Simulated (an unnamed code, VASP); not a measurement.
# Cross-check of TaS2 between VASP and the unnamed code

Wanted: the spread between two codes on one cell, functional and k mesh. The cell is taken from a series of runs on this material, whose earlier steps may have relaxed, scaled, displaced or heated it; both programs get it as it stands.

Calculated with the unnamed code; plane waves, with VASP 6.6.1 beside it; PBEsol.

### 1. Starting point

It takes space group R-3m (No. 166, trigonal). The conventional cell has a = 3.320 Å, b = 3.320 Å, c = 18.426 Å, α = 90.00°, β = 90.00°, γ = 120.00°. Nearest to Ta lie 6 S at 2.46 Å. Nearest to S lie 3 Ta at 2.46 Å. Farther neighbours and most contacts between anions are not listed.

Coordinates:

```xyz
3
Lattice="1.6602 0.9585 6.1420 -1.6602 0.9585 6.1420 0.0000 -1.9171 6.1420" Properties=species:S:1:pos:R:3 pbc="T T T"
Ta    0.0000    0.0000    0.0000
S     0.0000    0.0000    4.6039
S     0.0000    0.0000   13.8222
```

### 2. VASP: relaxation of cell and atoms, PBEsol, pair 1

The relaxed volume is the usual yardstick between codes: in a stiff, nearly cubic crystal its relative difference is about their pressure difference at one cell divided by the bulk modulus.

Lines of VASP's logs that name or quote its potential files are left out.

INCAR

```
SYSTEM = TaS2
PREC = Accurate
ENCUT = 500
EDIFF = 1E-07
NELM = 120
ISMEAR = 1
SIGMA = 0.2
LREAL = .FALSE.
ALGO = Normal
GGA = PS
NBANDS = 17
LASPH = .TRUE.
LORBIT = 11
LWAVE = .FALSE.
LCHARG = .FALSE.
ISIF = 3
IBRION = 2
NSW = 80
EDIFFG = -0.005
GGA_COMPAT = .FALSE.
NELMIN = 4
KPAR = 2
```

POSCAR

```
TaS2
1.0
    1.6602280000      0.9585330000      6.1420440000
   -1.6602280000      0.9585330000      6.1420440000
    0.0000000000     -1.9170660000      6.1420440000
Ta S
1 2
Direct
    0.0000000000      0.0000000000      0.0000000000
    0.2498564539      0.2498564539      0.2498564539
    0.7501435461      0.7501435461      0.7501435461
```

KPOINTS

```
Automatic mesh
0
Gamma
9 9 9
0 0 0
```

The projector-augmented-wave data sets are Ta_pv and S (PBE family, release 64).

Launch:

```console
$ mpirun -np 2 vasp_std
```

Numbers of over 12 decimals in the logs are rounded to 6 here.

The log of the run:

```text
[banner, memory and clock lines left out]
running    2 mpi-ranks, on    1 nodes
 distrk:  each k-point on    1 cores,    2 groups
 distr:  one band on    1 cores,    1 groups

 POSCAR found type information on POSCAR TaS
 POSCAR found :  2 types and       3 ions
|                                                                             |
|               ----> ADVICE to this user running VASP <----                  |
|                                                                             |
|     You enforced a specific xc type in the INCAR file but a different       |
|     [... a line on the potential file left out ...]
|     I HOPE YOU KNOW WHAT YOU ARE DOING!                                     |
|                                                                             |

 LDA part: xc-table for (Slater+PW92), standard interpolation
 POSCAR, INCAR and KPOINTS ok, starting setup
 FFT: planning ... GRIDC
 FFT: planning ... GRID_SOFT
 FFT: planning ... GRID
 WAVECAR not read
 entering main loop
       N       E                     dE             d eps       ncg     rms          rms(c)
DAV:   1     0.146826372939E+03    0.14683E+03   -0.11413E+04  2898   0.118E+03
DAV:   2    -0.197847407091E+02   -0.16661E+03   -0.16391E+03  3733   0.295E+02
DAV:   3    -0.259659492024E+02   -0.61812E+01   -0.61392E+01  3818   0.550E+01
DAV:   4    -0.260370478741E+02   -0.71099E-01   -0.71075E-01  3867   0.637E+00
DAV:   5    -0.260383186284E+02   -0.12708E-02   -0.12705E-02  4029   0.819E-01    0.199E+01
DAV:   6    -0.247049068793E+02    0.13334E+01   -0.55894E+00  3404   0.149E+01    0.103E+01
DAV:   7    -0.245776960840E+02    0.12721E+00   -0.77337E-01  3372   0.507E+00    0.414E+00
DAV:   8    -0.245612276838E+02    0.16468E-01   -0.14555E-01  3862   0.244E+00    0.984E-01
DAV:   9    -0.245587019851E+02    0.25257E-02   -0.67220E-03  3761   0.607E-01    0.454E-01
DAV:  10    -0.245583894171E+02    0.31257E-03   -0.35394E-03  3481   0.375E-01    0.834E-02
DAV:  11    -0.245584121711E+02   -0.22754E-04   -0.31212E-04  3493   0.109E-01    0.344E-02
DAV:  12    -0.245584344733E+02   -0.22302E-04   -0.45097E-05  3496   0.488E-02    0.136E-02
DAV:  13    -0.245584353198E+02   -0.84650E-06   -0.16147E-05  3743   0.266E-02    0.426E-03
DAV:  14    -0.245584357743E+02   -0.45456E-06   -0.15765E-06  3313   0.839E-03    0.343E-03
DAV:  15    -0.245584357863E+02   -0.12014E-07   -0.17515E-07  3453   0.305E-03
   1 F= -.24558436E+02 E0= -.24558706E+02  d E =-.245584E+02
[...]
2 F= -.24558314E+02 E0= -.24558576E+02  d E =0.122121E-03
[...]
3 F= -.24558482E+02 E0= -.24558749E+02  d E =-.458824E-04
[...]
4 F= -.24558482E+02 E0= -.24558749E+02  d E =-.459144E-04
 curvature:  -0.17 expect dE=-0.104E-05 dE for cont linesearch -0.194E-09
 trial: gam= 0.02388 g(F)=  0.319E-05 g(S)=  0.274E-05 ort =-0.549E-06 (trialstep = 0.870E+00)
 search vector abs. value=  0.606E-05
 bond charge predicted
       N       E                     dE             d eps       ncg     rms          rms(c)
DAV:   1    -0.245584908706E+02   -0.91616E-05   -0.31744E-04  3118   0.141E-01    0.158E-02
DAV:   2    -0.245584867498E+02    0.41207E-05   -0.14522E-05  3475   0.289E-02    0.755E-03
DAV:   3    -0.245584855372E+02    0.12127E-05   -0.23403E-06  3700   0.113E-02    0.268E-03
DAV:   4    -0.245584855704E+02   -0.33263E-07   -0.16957E-07  2490   0.332E-03
   5 F= -.24558486E+02 E0= -.24558751E+02  d E =-.386968E-05
 trial-energy change:   -0.000004  1 .order   -0.000004   -0.000005   -0.000004
 step:   2.8413(harm=  2.8413)  dis= 0.00089  next Energy=   -24.558490 (dE=-0.841E-05)
 reached required accuracy - stopping structural energy minimisation
```

OUTCAR, selected parts (step 2):

```text
ion  position               nearest neighbor table
   1  0.000  0.000  0.000-   3 2.46   2 2.46   3 2.46   3 2.46   2 2.46   2 2.46
   2  0.250  0.250  0.250-   1 2.46   1 2.46   1 2.46
   3  0.750  0.750  0.750-   1 2.46   1 2.46   1 2.46

  LATTYP: Found a trigonal (rhomboedric) cell.
 ALAT       =     6.4342712891
 COS(alpha) =     0.8668421644

 Subroutine GETGRP returns: Found 12 space group operations
 (whereof 12 operations were pure point group operations)

The static configuration has the point symmetry D_3d.

 Found     85 irreducible k-points:

   k-points           NKPTS =     85   k-points in BZ     NKDIM =     85   number of bands    NBANDS=     17

   dimension x,y,z NGX =    48 NGY =   48 NGZ =   48
   dimension x,y,z NGXF=    96 NGYF=   96 NGZF=   96

   ENCUT  =  500.0 eV  36.75 Ry    6.06 a.u.  11.73 11.73 11.73*2*pi/ulx,y,z

   NELECT =      23.0000    total number of electrons

 k-points in reciprocal lattice and weights: Automatic mesh
   0.00000000  0.00000000  0.00000000       0.001
   0.11111111 -0.00000000  0.00000000       0.008
   0.22222222  0.00000000 -0.00000000       0.008
   0.33333333 -0.00000000  0.00000000       0.008
   0.44444444  0.00000000 -0.00000000       0.008
   0.11111111  0.11111111  0.00000000       0.008
   0.22222222  0.11111111  0.00000000       0.016
   0.33333333  0.11111111  0.00000000       0.016
   0.44444444  0.11111111  0.00000000       0.016
[...]
0.44444444  0.44444444  0.44444444       0.003
  -0.44444444  0.44444444  0.44444444       0.008

 average (electrostatic) potential at core
       1 -38.1089       2 -86.6276       3 -86.6276

 E-fermi :   5.1267

 k-point     1 :       0.0000    0.0000    0.0000
  band No.  band energies     occupation
    ...
      8       1.4371      2.00000
      9       3.6598      2.00000
     10       4.6821      2.00729
     11       4.6821      2.00729
     12       5.1849      0.52944
     13       5.3652     -0.07058
     14       5.3652     -0.07058
     15       9.2583      0.00000
     16       9.2583      0.00000
     17      10.4982      0.00000

 k-point     2 :       0.1111   -0.0000    0.0000
  band No.  band energies     occupation
    ...
      8       1.5257      2.00000
      9       3.3748      2.00000
     10       3.7955      2.00000
     11       4.0056      2.00000
     12       5.1522      0.78574
     13       5.9020     -0.00000
     14       6.0981     -0.00000
     15       8.8554     -0.00000
     16       9.1960      0.00000
     17      11.2254      0.00000

 k-point     3 :       0.2222    0.0000   -0.0000
  band No.  band energies     occupation
    ...
      8       1.5163      2.00000
      9       1.6366      2.00000
     10       3.4318      2.00000
     11       3.4881      2.00000
     12       4.7537      2.02414
     13       6.6153     -0.00000
     14       6.8608     -0.00000
     15       8.9825     -0.00000
     16       9.2344      0.00000
     17      12.0397      0.00000

  Total       -0.0053903     -0.0053903     -0.0088336      0.0000000      0.0000000      0.0000000
  in kB       -0.1471481     -0.1471481     -0.2411457      0.0000000      0.0000000      0.0000000
  external PRESSURE =      -0.1784806 kB  Pullay stress =       0.0000000 kB

  energy-cutoff  :      500.00
  volume of cell :       58.69
      direct lattice vectors                 reciprocal lattice vectors
     1.660506244  0.958693644  6.144622124     0.301112990  0.173847681  0.054247979
    -1.660506244  0.958693644  6.144622124    -0.301112990  0.173847681  0.054247979
     0.000000000 -1.917387288  6.144622124     0.000000000 -0.347695362  0.054247979

 POSITION                                       TOTAL-FORCE (eV/Angst)
 -----------------------------------------------------------------------------------
      0.00000      0.00000      0.00000         0.000000      0.000000     -0.000000
      0.00000      0.00000      4.60502        -0.000000      0.000000     -0.004141
      0.00000      0.00000     13.82885         0.000000     -0.000000      0.004141
 -----------------------------------------------------------------------------------
    total drift:                               -0.000000     -0.000000      0.000000

  FREE ENERGIE OF THE ION-ELECTRON SYSTEM (eV)
  ---------------------------------------------------
  free  energy   TOTEN  =       -24.5584855704 eV

  energy  without entropy=      -24.5592821252  energy(sigma->0) =      -24.55875109

 reached required accuracy - stopping structural energy minimisation

 total charge
# of ion       s       p       d       tot
------------------------------------------
    1        0.308   6.225   2.301   8.834
    2        1.349   2.361   0.000   3.711
    3        1.349   2.361   0.000   3.711
--------------------------------------------------
tot          3.007  10.948   2.301  16.256

[... 3 further parts left out ...]
```

CONTCAR:

```
TaS2
   1.00000000000000
     1.6605062438319751    0.9586936441097195    6.1446221242273822
    -1.6605062438319751    0.9586936441097195    6.1446221242273822
     0.0000000000000000   -1.9173872882194389    6.1446221242273822
  Ta              S
     1     2
Direct
     0.0000000000000000    0.0000000000000000    0.0000000000000000
     0.2498129142059452    0.2498129142059452    0.2498129142059452
     0.7501870857940549    0.7501870857940549    0.7501870857940549
```

This run has no spin polarisation. Its electron count is odd, so without a moment it is a metal by construction. The run keeps the 12 symmetry operations of its start, so it cannot find a distortion of lower symmetry.

### 3. The unnamed code: relaxation of cell and atoms, PBEsol, pair 1

The unnamed code runs on its default PAW (the set named soft_2) files.

The same cell, functional, mesh and smearing now go to the unnamed code, which takes its cutoff from its data sets.

input.yaml

```yaml
crystal:
  lattice:
    - [1.6602276898, 0.9585329036, 6.1420441682]
    - [-1.6602276898, 0.9585329036, 6.1420441682]
    - [0.0, -1.9170658072, 6.1420441682]
  atoms:
    - { symbol: Ta, position: [0.0, 0.0, 0.0] }
    - { symbol: S, position: [0.2498564502, 0.2498564502, 0.2498564502] }
    - { symbol: S, position: [0.7501435498, 0.7501435498, 0.7501435498] }
kpoints:
  mp_grid: { grid: [9, 9, 9] }
hamiltonian:
  xc: pbesol
scf:
  occupations: { method: methfessel_paxton, width: 0.2 }
output:
  forces: true
  stress: true
  eigenvalues: true
relax:
  adjacent_minimum: "off"
  f_tol: 0.001
  max_steps: 60
  cell: { stress_tol: 0.01 }
```

Launch:

```console
$ dft run input.yaml --threads 4 --pin off --max-ram 10240MiB --backend cpu --events-out ev --progress --plain --runs-dir out
```

The log of the run:

```text
basis.fft_grid_basis auto: the FFT boxes are laid along the combinations [[1, 0, -1], [0, 1, -1], [0, 0, 1]] of the cell's own vectors, 3.320, 3.320 and 6.434 Å long. The dense box has 24×24×45 points. Along the cell's own vectors, as sized, it would have 45×45×45, 3.52 times as many. Of the 12 symmetry operations that the crystal satisfies within crystal.symmetry.tolerance (time reversal apart; of a slab, those that [...]
Engine: dft, aarch64-unknown-linux-gnu
Pseudopotentials: kind: paw
Pseudopotential: Ta, paw, valence charge 13, recommended cutoff 420 eV (normal), Ta.paw
Pseudopotential: S, paw, valence charge 6, recommended cutoff 420 eV (normal), S.paw
Functional definition: PBEsol
  exchange = pbesol_x
  correlation = pbesol_c
Crystal: 3 atoms, lattice volume = 58.646 Å³
Basis set: ecut = 420 eV, 1179 PW (Γ), FFT grids on a1−a3, a2−a3, a3, exchange–correlation on 48×48×90 points (8 copies of the dense FFT grid, shifted against one another)
Bands: 17, of which v1, the nominal top of the filled ones, is band 13 counted from 1 (12 counted from 0)
Symmetry: 12 space group operations
Space group: R-3m (ITA 166), of the structure as read, at distance tolerance 3.9e-5 Å
k-points: 85 of 729
Non-local potential: Ta, projectors of the file, l = 0: 3, l = 1: 2, l = 2: 2, l = 3: 1
Non-local potential: S, projectors of the file, l = 0: 2, l = 1: 2, l = 2: 2
PAW form: soft (Blöchl's): semilocal exchange-correlation on the pseudo side does not see the compensation charge
PAW frozen core: Ta, regenerated for the run's functional, and the local potential with it (the file was generated under x = pbe(κ = 0.804, μ = 0.219515), c = pbe(β = 0.066725))
PAW frozen core: S, regenerated for the run's functional, and the local potential with it (the file was generated under x = pbe(κ = 0.804, μ = 0.219515), c = pbe(β = 0.066725))
PAW one-centre angular grid: Ta, 590 points (default); XC on 64 Gauss nodes
PAW one-centre angular grid: S, 110 points (default); XC on 64 Gauss nodes
Initial density: superposition of atomic densities (neutral atoms: chi_scale 0, normalization atom), corrected by the library's trained network
Initial wavefunctions: pseudopotential atomic-orbital guess
Functional: x = pbesol(κ = 0.804, μ = 0.123457), c = pbesol(β = 0.046)
SCF iter   1: F=—  HF=-11579.563657 eV  |F-HF|=—  |Δ(HF+E_count)|=         —  Δρ=5.56e-3  dr2=3.19e-2  ethr=1.77e-3  ⟨swp⟩=5.0  Hψ=7806  notcnv=0
preconditioner: auto → LDOS  [metal: Δε(μ)=0.052 eV  Ē_g=8.765 eV  σ=0.200 eV  W_gap=0.22  n_scr=16 (ndim 8)  ℏωp=20.0 eV  f_vac=0.019  D(μ)=1.48/eV (n_scr^D=4)  β→1.0]
SCF iter   2: F=—  HF=-11579.558249 eV  |F-HF|=—  |Δ(HF+E_count)|=   5.41e-3  S|Δr|=    0.00e0  Δρ=2.61e-3  dr2=3.78e-3  ethr=1.28e-4  ⟨swp⟩=2.0  Hψ=2639  notcnv=0
SCF iter   3: F=—  HF=-11579.557150 eV  |F-HF|=—  |Δ(HF+E_count)|=   1.10e-3  S|Δr|=    0.00e0  Δρ=5.35e-4  dr2=2.35e-4  ethr=1.51e-5  ⟨swp⟩=2.0  Hψ=2171  notcnv=0
SCF iter   4: F=—  HF=-11579.557089 eV  |F-HF|=—  |Δ(HF+E_count)|=   6.17e-5  S|Δr|=    0.00e0  Δρ=1.32e-4  dr2=2.57e-5  ethr=9.40e-7  ⟨swp⟩=2.0  Hψ=2170  notcnv=0
SCF iter   5: F=—  HF=-11579.557062 eV  |F-HF|=—  |Δ(HF+E_count)|=   2.63e-5  S|Δr|=    0.00e0  Δρ=2.51e-5  dr2=1.80e-7  ethr=1.03e-7  ⟨swp⟩=2.0  Hψ=1841  notcnv=0
SCF iter   6: F=-11579.557062 eV  HF=-11579.557062 eV  |F-HF|=1.20e-8  |Δ(HF+E_count)|=   5.67e-8  S|Δr|=    0.00e0  Δρ=5.50e-6  dr2=2.15e-8  ethr=4.00e-10  ⟨swp⟩=6.9  Hψ=6711  notcnv=0
SCF 1 converged in 6 iterations: F = -11579.557062 eV  dr2 = 2.15e-8
  greatest PAW one-centre occupation: 1.000 electrons in one spin orbital (limit 2), on the Ta atom at site 0 (counted from 0), in its partial waves of l = 0
relax step   1: F+E_penalty+E_count = -11579.55706243 eV  Δ(F+E_penalty+E_count) = +0.000e0 eV  max|allowed force component| = 1.096e-2 eV/Å  Δτ_max = 0.0000 Å  P = +0.067 GPa  Ω = 58.646 Å³  (6 SCF iters, dr2 threshold 1.00e-7 eV, accepted)
[...]
relax step   2: F+E_penalty+E_count = -11579.55707054 eV  Δ(F+E_penalty+E_count) = -8.112e-6 eV  max|allowed force component| = 7.273e-3 eV/Å  Δτ_max = 0.0016 Å  P = -0.036 GPa  Ω = 58.633 Å³  energy of the carried Pulay correction = +2.035e-6 eV  (4 SCF iters, dr2 threshold 1.38e-8 eV, accepted)
[...]
relax step   3: F+E_penalty+E_count = -11579.55707278 eV  Δ(F+E_penalty+E_count) = -2.240e-6 eV  max|allowed force component| = 5.243e-6 eV/Å  Δτ_max = 0.0005 Å  P = -0.005 GPa  Ω = 58.639 Å³  energy of the carried Pulay correction = +1.086e-6 eV  (4 SCF iters, dr2 threshold 9.21e-9 eV, accepted)
[...]
relax step   4: F+E_penalty+E_count = -11579.55707237 eV  Δ(F+E_penalty+E_count) = +4.042e-7 eV  max|allowed force component| = 5.315e-6 eV/Å  Δτ_max = 0.0000 Å  P = -0.005 GPa  Ω = 58.639 Å³  stress off target by 7.10e-3 GPa  SCF on the basis re-selected at this cell (its energy is not comparable with the rows above)  (5 SCF iters)
basis re-selected at this cell: Δ(F+E_penalty+E_count) = +4.042e-7 eV, ΔP = -0.000 GPa vs the last step (what re-selecting the basis moved, of the pressure what is left beyond the Pulay correction that the steps carried, after the strain that the cell walked since its last selection, with what the two solves' SCF thresholds leave and, on support functions, any second-order correction that the steps lacked; it is no m [...]
SCF converged after 5 iterations
Stability not checked: this state was not tested for a lower state beside it, because cold or Methfessel-Paxton smearing, or corrected tetrahedra, fill the levels in a way that the test cannot read (fill_not_monotonic; see scf.lower_state_search)
Free energy (F): -11579.557072 eV
Harris-Foulkes:  -11579.557072 eV  (|F-HF|=3.64e-12)
Internal energy: -11579.557877 eV  (E = F + TS)
E sigma→0 (E₀):  -11579.557273 eV
Entropy (-TS):   0.000804 eV (0.268 meV/atom)
Fermi energy:    10.008584 eV
--- Per-component energies (eV) ---
  E_band       = -197.658776
  E_kinetic    = 580.337643
  E_local      = -1488.927667  (includes V_loc(G=0)·N_el)
  E_nonlocal   = 74.262849
  E_hartree    = 570.648025
  E_xc         = -409.843425
  E_vxc        = -379.326816  (∫ρ·V_xc dr)
  E_paw        = -9440.914989  (= ΣΔE_a)
  E_vpaw       = -125.300987  (= ΣTr[D̂ρ^β])
  E_aug_tail   = 0.000138  (compensation charges beyond the density's cutoff)
  E_ewald      = -1465.457996
  E_core_change = 0.337545  (= ΣΔE_core)
  E_smearing   = 0.000804  (= −TS)
  E_closure    = -0.000000  (closes the sum)
  Σ components = -11579.557072   (vs F -11579.557072, Δ=0.00e0)
--- Forces (eV/Å), atoms counted from 1 ---
  atom   1  Ta    -0.00000000     0.00000000    -0.00000000
  atom   2  S      0.00000000     0.00000000    -0.00000532
  atom   3  S     -0.00000000    -0.00000000     0.00000532
  max |Σ_I F_I| component: 3.61e-31 eV/Å
--- Stress (GPa, compression-positive) ---
       -0.007098       0.000000       0.000000
        0.000000      -0.007098       0.000000
        0.000000       0.000000      -0.002071
  P = ⅓ Tr σ = -0.0054 GPa (-0.054 kbar)
--- Band table (eV; the first three rows and the last of 85) ---
  k-point 0: bands = [... 9 lower, 8.5471, 9.5555, 9.5555, 10.0689, 10.2404, 10.2404, 14.1343, 14.1343]
  k-point 1: bands = [... 9 lower, 8.2519, 8.6851, 8.8801, 10.0340, 10.7771, 10.9736, 13.7219, 14.0705]
  k-point 2: bands = [... 9 lower, 6.5084, 8.3066, 8.3824, 9.6366, 11.4905, 11.7389, 13.8438, 14.1076]
  k-point 84: bands = [... 9 lower, 7.2869, 8.1540, 8.8019, 10.2663, 10.9295, 11.5131, 13.7094, 14.2352]
--- Relaxed structure (3 steps of the walk, 3 accepted, 1 SCFs on fresh bases) ---
  F+E_penalty+E_count = -11579.55707237 eV   max|allowed force component| = 5.315e-6 eV/Å   (the final SCF, on the basis selected at the relaxed cell)
  cell:  # Å, volume = 58.6389 Å³
    - [1.660459, 0.958667, 6.139584]
    - [-1.660459, 0.958667, 6.139584]
    - [0, -1.917333, 6.139584]
  atoms:
    - { symbol: Ta, position: [0, 0, 0] }
    - { symbol: S, position: [0.249799, 0.249799, 0.249799] }
    - { symbol: S, position: [0.750201, 0.750201, 0.750201] }
```

Wall time 4.1 s (4 threads of Arm Neoverse V2, shared host); peak memory 0.41 GiB.

Reading the cycles: dr2 is the Hartree energy of the density residual (eV), the measure of convergence; HF is the Harris–Foulkes estimate of the energy, which meets the free energy F at convergence.

### 4. Differences

Known differences besides the potentials themselves: the data sets hold 25 valence electrons in the unnamed code (on its default PAW (the set named soft_2) files) and 23 in VASP; the cutoff is 420 eV in the unnamed code and 500 eV in VASP; the unnamed code makes its cores anew for this functional, VASP keeps those of its PBE data sets; the unnamed code adds a Pulay correction to the stress that steers its cell, VASP none. Total energies have different zeros and are not compared.

The two programs side by side:

| quantity | unnamed code | VASP | difference |
| --- | --- | --- | --- |
| volume (Å³) | 58.64 | 58.69 | -0.09 % |
| edge a after relaxation, in the typed setting (Å) | 6.432 | 6.437 | -0.07 % |

(Continued in part 2 of 2.)

[Lines on the potential files, build, host, timing and source positions are cut from VASP's logs without a mark.]

[Logs are printed without paths, hosts, clocks, repeated set-up lines and the standing remarks that a program may print on its own settings, such as how far it seeks lower states.]

[Hosts, paths, dates, database ids (printed as entryN), source tags and the programs' standing remarks are cut or masked in the printed files.]

[VASP runs that did not converge can be left out without a line of their own.]
